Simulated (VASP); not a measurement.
Set up this calculation in VASP 6.6.1, as the native input.

```yaml
Task: single point
Functional: PBEsol
Potentials_or_basis: VASP PAW PBE potentials, release 64 (Pb_d, O, F, Cl)
Cutoff: 520 eV
k_mesh: 3 × 3 × 3
Occupations: gaussian, width 0.1 eV
Spin: no spin polarisation
Dipole_correction: no
Further_INCAR_settings: ALGO = Fast; EDIFF = 1e-06; NBANDS = 54
```

The structure of Pb4Cl2O2F (a cell with a defect) lies in POSCAR:

```
Pb4Cl2O2F
1.0
   -5.7242613200      0.0000000000      0.0000000000
    0.0000000000     -2.8621306600      6.2745769100
    0.0000000000      2.8621306600      6.2745769100
Pb O F Cl
4 2 1 2
Direct
    0.8103153823      0.8858561250      0.3752931307
    0.2543391922      0.4169383704      0.9109535528
    0.7445942388      0.5877357888      0.0817246482
    0.1886166511      0.1233791467      0.6128239577
   -0.0005398076      0.2568728149      0.2418060674
   -0.0005328198      0.7525986905      0.7460738311
    0.4994576313      1.1043855100      0.3942827085
    0.7592583142      0.2499589000      0.7621437630
    0.2396707493      0.7365273336      0.2487148729
```

These files were run (other wordings do the same):

INCAR

```
PREC = Accurate ; ENCUT = 520
EDIFF = 1E-6 ; ISMEAR = 0
SIGMA = 0.1 ; LREAL = F
LASPH = T ; NELM = 60
ALGO = Fast ; ISIF = 2
LWAVE = F ; LCHARG = F
GGA = PS ; NBANDS = 54
```

KPOINTS

```
regular mesh
0
Gamma
  3 3 3
```

Potentials or basis: VASP PAW PBE potentials, release 64 (Pb_d, O, F, Cl).

Command:

```bash
$ cat potpaw_PBE.64/Pb_d/POTCAR potpaw_PBE.64/O/POTCAR potpaw_PBE.64/F/POTCAR potpaw_PBE.64/Cl/POTCAR > POTCAR
$ mpirun -np 1 vasp_std > vasp.out
```

It gave:

```
Pressure               : -1.3 GPa
Largest force          : 0.184 eV/Å
Band gap on the k mesh : none (metal or under the smearing width)
```

Caveat: the k mesh is coarse (spacing up to 0.40 Å⁻¹), so the values aren't converged; the PAW data sets were made with another functional, which shifts forces and pressure a little; an odd number of electrons without spin polarisation forces a metal; a magnetic or distorted state may lie lower.

It took 2.6 min on 1 thread of AMD EPYC 9R45 (Zen 5), on a shared host, peak memory 0.41 GiB.
